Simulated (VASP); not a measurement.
# MgTe: lattice, stiffness and zone-centre modes, part 2 of 2

What lattice, stiffness and vibrations does MgTe have at one level of theory? The starting structure is a computed structure from the Materials Project. All runs use LDA.

VASP 6.6.1.

So far. Step 4 (Modes of the relaxed cell): The zone-centre modes at 32.266 Å³ an atom are T2 246.5 cm⁻¹. Step 5 (Modes at 0.97 of that volume): The zone-centre modes at 31.298 Å³ an atom are T2 257.9 cm⁻¹.

### Step 6. Modes at 1.03 of that volume

Level of this step: LDA; plane waves and PAW (Te, Mg) (VASP).

Shape and positions were first relaxed at this volume, in a run that isn't shown.

The input, INCAR:

```
SYSTEM = MgTe
PREC = Accurate
ENCUT = 500
EDIFF = 1E-08
NELM = 100
ISMEAR = 0
SIGMA = 0.03
LREAL = .FALSE.
ALGO = Normal
GGA = CA
NBANDS = 10
LORBIT = 11
LWAVE = .FALSE.
LCHARG = .FALSE.
KPAR = 4
IBRION = 8
LEPSILON = .TRUE.
LPEAD = .TRUE.
ISIF = 2
```

The input, POSCAR:

```
MgTe
1.0
    0.0000000000      3.2150977889      3.2150977889
    3.2150977889      0.0000000000      3.2150977889
    3.2150977889      3.2150977889      0.0000000000
Te Mg
1 1
Direct
    0.2500000000      0.2500000000      0.2500000000
    0.0000000000      0.0000000000      0.0000000000
```

The input, KPOINTS:

```
Automatic mesh
0
Gamma
12 12 12
0 0 0
```

The projector-augmented-wave data sets are Te and Mg (LDA family, release 64).

Run with:

```
$ mpirun -np 4 vasp_std
```

Log:

```text
[... set-up lines as in an earlier step ...]
 entering main loop
       N       E                     dE             d eps       ncg     rms          rms(c)
DAV:   1     0.214378624275E+02    0.21438E+02   -0.29012E+03  1440   0.576E+02
DAV:   2    -0.601891598083E+01   -0.27457E+02   -0.26114E+02  1740   0.831E+01
DAV:   3    -0.752270683340E+01   -0.15038E+01   -0.15015E+01  1812   0.224E+01
DAV:   4    -0.754264241106E+01   -0.19936E-01   -0.19934E-01  1710   0.310E+00
[...]
DAV:  12    -0.730005202729E+01   -0.12615E-07   -0.26592E-07  1616   0.306E-03    0.341E-03
DAV:  13    -0.730005201148E+01    0.15811E-07   -0.12763E-07  1618   0.139E-03    0.423E-04
DAV:  14    -0.730005201207E+01   -0.58907E-09   -0.32627E-09   832   0.363E-04
   1 F= -.73000520E+01 E0= -.73000520E+01  d E =-.619271E-19
 Linear response reoptimize wavefunctions to high precision
DAV:   1    -0.730005201133E+01    0.74152E-09   -0.28328E-09  1612   0.231E-04
DAV:   2    -0.730005201134E+01   -0.10402E-10   -0.53958E-11   796   0.509E-05
 Linear response to external field (no local field effect), progress :
[...]
RMM:  11    -0.514899033471E-01   -0.14429E-08    0.11682E-09 10224   0.680E-06    0.238E-06
 first order change of Fermi-energy   0.38652E-03
 force on displaced ion       1 direction 1 :  -4.173  -0.000  -0.000
 Born effective charge ion    1 direction 1 :  -1.915   0.000   0.000
 Linear response progress:
  Degree of freedom:   2/  2
       N       E                     dE             d eps       ncg     rms          rms(c)
RMM:   1    -0.255163994669E-02   -0.25516E-02   -0.22560E-03 11926   0.340E-01
RMM:   2    -0.214114471452E-02    0.41050E-03   -0.20145E-04  8805   0.787E-02    0.379E-02
RMM:   3    -0.209689958796E-02    0.44245E-04   -0.82005E-06  9246   0.160E-02    0.232E-02
RMM:   4    -0.205149400776E-02    0.45406E-04   -0.45104E-06  8904   0.145E-02    0.210E-03
[...]
RMM:   8    -0.204516701298E-02   -0.21143E-07    0.10074E-08  9680   0.548E-05    0.166E-05
RMM:   9    -0.204518244835E-02   -0.15435E-07   -0.36344E-09  9804   0.151E-05    0.433E-06
RMM:  10    -0.204517810164E-02    0.43467E-08   -0.89130E-10 10108   0.476E-06    0.888E-07
 first order change of Fermi-energy  -0.14605E-03
 force on displaced ion       2 direction 1 :  -4.173   0.000   0.000
 Born effective charge ion    2 direction 1 :   1.914   0.000   0.000
 Born effective charges drift removed
 Linear response finished
```

The job ended after 2.6 min (4 MPI ranks of Intel Xeon Platinum 8488C (Sapphire Rapids), shared host; peak memory 3 GiB; 10 min of CPU time).

OUTCAR, selected parts (step 6):

```text
  Total       -0.4561948     -0.4561948     -0.4561948      0.0000000     -0.0000000      0.0000000
  in kB      -10.9963445    -10.9963445    -10.9963445      0.0000000     -0.0000000      0.0000000
  external PRESSURE =     -10.9963445 kB  Pullay stress =       0.0000000 kB

 POSITION                                       TOTAL-FORCE (eV/Angst)
 -----------------------------------------------------------------------------------
      1.60755      1.60755      1.60755        -0.000000     -0.000000      0.000000
      0.00000      0.00000      0.00000         0.000000      0.000000     -0.000000
 -----------------------------------------------------------------------------------
    total drift:                                0.000000      0.000000      0.000000

 MACROSCOPIC STATIC DIELECTRIC TENSOR (including local field effects in DFT)
 ------------------------------------------------------
           5.619615     0.000000     0.000000
          -0.000000     5.619615    -0.000000
           0.000000    -0.000000     5.619615
 ------------------------------------------------------

 MACROSCOPIC STATIC DIELECTRIC TENSOR IONIC CONTRIBUTION
 ------------------------------------------------------
           2.390545     0.000000     0.000000
           0.000000     2.390545     0.000000
           0.000000     0.000000     2.390545
 ------------------------------------------------------

[... 1 part as in an earlier step ...]

[... 1 further part left out ...]
```

The zone-centre modes at 33.234 Å³ an atom are T2 235.8 cm⁻¹.

### Step 7. The runs compared

```
                         run  volume (Å³/atom)     T2  core minutes
                  relaxation            32.266      -         0.227
           elastic constants            32.266      -          12.9
   modes of the relaxed cell            32.266  246.5          11.7
modes at 0.97 of that volume            31.298  257.9          11.4
modes at 1.03 of that volume            33.234  235.8          10.5
```

Modes are in cm⁻¹, degenerate ones as one, matched by symmetry and order. A number in brackets counts the listed modes of one symmetry from the lowest. The symmetry labels come from an automatic analysis and can be wrong where levels nearly coincide. Core minutes are wall time times ranks of the run shown, on a shared host.

### Step 8. What came out

```json
{"relaxed volume": "32.27 Å³/atom", "bulk modulus from two volumes": "39.3 GPa", "Hill shear modulus": "12.1 GPa", "mode T2": "246.5 cm⁻¹", "Grüneisen parameter of T2": "1.50"}
```

At the LDA level MgTe relaxes to 32.27 Å³ an atom. The bulk modulus is 39.3 GPa from the pressures at two volumes and 39.3 GPa as the Hill average of the elastic tensor, so the two routes agree. The mode Grüneisen parameters, from the cells at 0.97 and 1.03 of the volume, come to 1.50 (T2). The dielectric constants and Born charges in the logs aren't compared here; at a small gap they can be far off, and in a run without a gap they mean nothing. The frequencies are harmonic, and the splitting of polar modes by their long-range field is left out. All values are for a static lattice. Further runs on this material are not shown.

[Lines on the potential files, build, host, timing and source positions are cut from VASP's logs without a mark.]

[Logs are printed without paths, hosts, clocks, repeated set-up lines and the standing remarks that a program may print on its own settings, such as how far it seeks lower states.]

[Hosts, paths, dates, database ids (printed as entryN), source tags and the programs' standing remarks are cut or masked in the printed files.]
